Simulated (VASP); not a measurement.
# Bi₂Se₃: core-level shifts with a core hole

Bi₂Se₃, R-3m (no. 166), 40 atoms in the cell. LDA, core levels, final state with a core hole; PAW potentials Se, Bi_d (LDA set).

Element with the hole: Se; Shell: 3d; Electrons taken from the shell: 0.25; Excited electron: added to the valence; Cell repeated: 2 × 2 × 2.

## Input

INCAR:
```
SYSTEM = Bi2Se3
GGA = CA
PREC = Accurate
ENCUT = 300
EDIFF = 1E-5
LREAL = Auto
LASPH = .TRUE.
ALGO = Normal
NELM = 120
LWAVE = .FALSE.
LCHARG = .FALSE.
ISMEAR = 0
SIGMA = 0.05
ICORELEVEL = 2
CLNT = 1
CLN = 3
CLL = 2
CLZ = 0.25
NBANDS = 220
```

KPOINTS:
```
k-points
0
Gamma
  2 2 2
```

POSCAR.step1:
```
Bi2Se3
1.0
    4.1430000000      2.3919621652     19.0906666666
   -4.1430000000      2.3919621652     19.0906666666
    0.0000000000     -4.7839243306     19.0906666666
Se Se Bi
1 23 16
Direct
    0.3941500000      0.3941500000      0.3941500000
    0.3941500000      0.3941500000      0.8941500000
    0.3941500000      0.8941500000      0.3941500000
    0.3941500000      0.8941500000      0.8941500000
    0.8941500000      0.3941500000      0.3941500000
    0.8941500000      0.3941500000      0.8941500000
    0.8941500000      0.8941500000      0.3941500000
    0.8941500000      0.8941500000      0.8941500000
    0.1058500000      0.1058500000      0.1058500000
    0.1058500000      0.1058500000      0.6058500000
    0.1058500000      0.6058500000      0.1058500000
    0.1058500000      0.6058500000      0.6058500000
    0.6058500000      0.1058500000      0.1058500000
    0.6058500000      0.1058500000      0.6058500000
    0.6058500000      0.6058500000      0.1058500000
    0.6058500000      0.6058500000      0.6058500000
    0.0000000000      0.0000000000      0.0000000000
    0.0000000000      0.0000000000      0.5000000000
    0.0000000000      0.5000000000      0.0000000000
    0.0000000000      0.5000000000      0.5000000000
    0.5000000000      0.0000000000      0.0000000000
    0.5000000000      0.0000000000      0.5000000000
    0.5000000000      0.5000000000      0.0000000000
    0.5000000000      0.5000000000      0.5000000000
    0.2996000000      0.2996000000      0.2996000000
    0.2996000000      0.2996000000      0.7996000000
    0.2996000000      0.7996000000      0.2996000000
    0.2996000000      0.7996000000      0.7996000000
    0.7996000000      0.2996000000      0.2996000000
    0.7996000000      0.2996000000      0.7996000000
    0.7996000000      0.7996000000      0.2996000000
    0.7996000000      0.7996000000      0.7996000000
    0.2004000000      0.2004000000      0.2004000000
    0.2004000000      0.2004000000      0.7004000000
    0.2004000000      0.7004000000      0.2004000000
    0.2004000000      0.7004000000      0.7004000000
    0.7004000000      0.2004000000      0.2004000000
    0.7004000000      0.2004000000      0.7004000000
    0.7004000000      0.7004000000      0.2004000000
    0.7004000000      0.7004000000      0.7004000000
```

POSCAR.step2:
```
Bi2Se3
1.0
    4.1430000000      2.3919621652     19.0906666666
   -4.1430000000      2.3919621652     19.0906666666
    0.0000000000     -4.7839243306     19.0906666666
Se Se Bi
1 23 16
Direct
    0.0000000000      0.0000000000      0.0000000000
    0.3941500000      0.3941500000      0.3941500000
    0.3941500000      0.3941500000      0.8941500000
    0.3941500000      0.8941500000      0.3941500000
    0.3941500000      0.8941500000      0.8941500000
    0.8941500000      0.3941500000      0.3941500000
    0.8941500000      0.3941500000      0.8941500000
    0.8941500000      0.8941500000      0.3941500000
    0.8941500000      0.8941500000      0.8941500000
    0.1058500000      0.1058500000      0.1058500000
    0.1058500000      0.1058500000      0.6058500000
    0.1058500000      0.6058500000      0.1058500000
    0.1058500000      0.6058500000      0.6058500000
    0.6058500000      0.1058500000      0.1058500000
    0.6058500000      0.1058500000      0.6058500000
    0.6058500000      0.6058500000      0.1058500000
    0.6058500000      0.6058500000      0.6058500000
    0.0000000000      0.0000000000      0.5000000000
    0.0000000000      0.5000000000      0.0000000000
    0.0000000000      0.5000000000      0.5000000000
    0.5000000000      0.0000000000      0.0000000000
    0.5000000000      0.0000000000      0.5000000000
    0.5000000000      0.5000000000      0.0000000000
    0.5000000000      0.5000000000      0.5000000000
    0.2996000000      0.2996000000      0.2996000000
    0.2996000000      0.2996000000      0.7996000000
    0.2996000000      0.7996000000      0.2996000000
    0.2996000000      0.7996000000      0.7996000000
    0.7996000000      0.2996000000      0.2996000000
    0.7996000000      0.2996000000      0.7996000000
    0.7996000000      0.7996000000      0.2996000000
    0.7996000000      0.7996000000      0.7996000000
    0.2004000000      0.2004000000      0.2004000000
    0.2004000000      0.2004000000      0.7004000000
    0.2004000000      0.7004000000      0.2004000000
    0.2004000000      0.7004000000      0.7004000000
    0.7004000000      0.2004000000      0.2004000000
    0.7004000000      0.2004000000      0.7004000000
    0.7004000000      0.7004000000      0.2004000000
    0.7004000000      0.7004000000      0.7004000000
```

Commands (each step's output is kept before the next begins):
```
cat potpaw_LDA.64/Se/POTCAR potpaw_LDA.64/Se/POTCAR potpaw_LDA.64/Bi_d/POTCAR > POTCAR
cp POSCAR.step1 POSCAR
mpirun -np 4 vasp_std > vasp.out
rm WAVECAR CHG
cp POSCAR.step2 POSCAR
mpirun -np 4 vasp_std > vasp.out
```

## Result

Se 3d binding energy by site (the hole sits on the first atom of each POSCAR):

| Site | Against the first (eV) |
|---|---|
| first atom of POSCAR.step1 | 0.00 |
| first atom of POSCAR.step2 | -0.17 |

VASP 6.6.1 took 3341 s on 4 cores (Intel Xeon Platinum 8259CL @ 2.50GHz (Skylake/Cascade Lake)), a shared host.
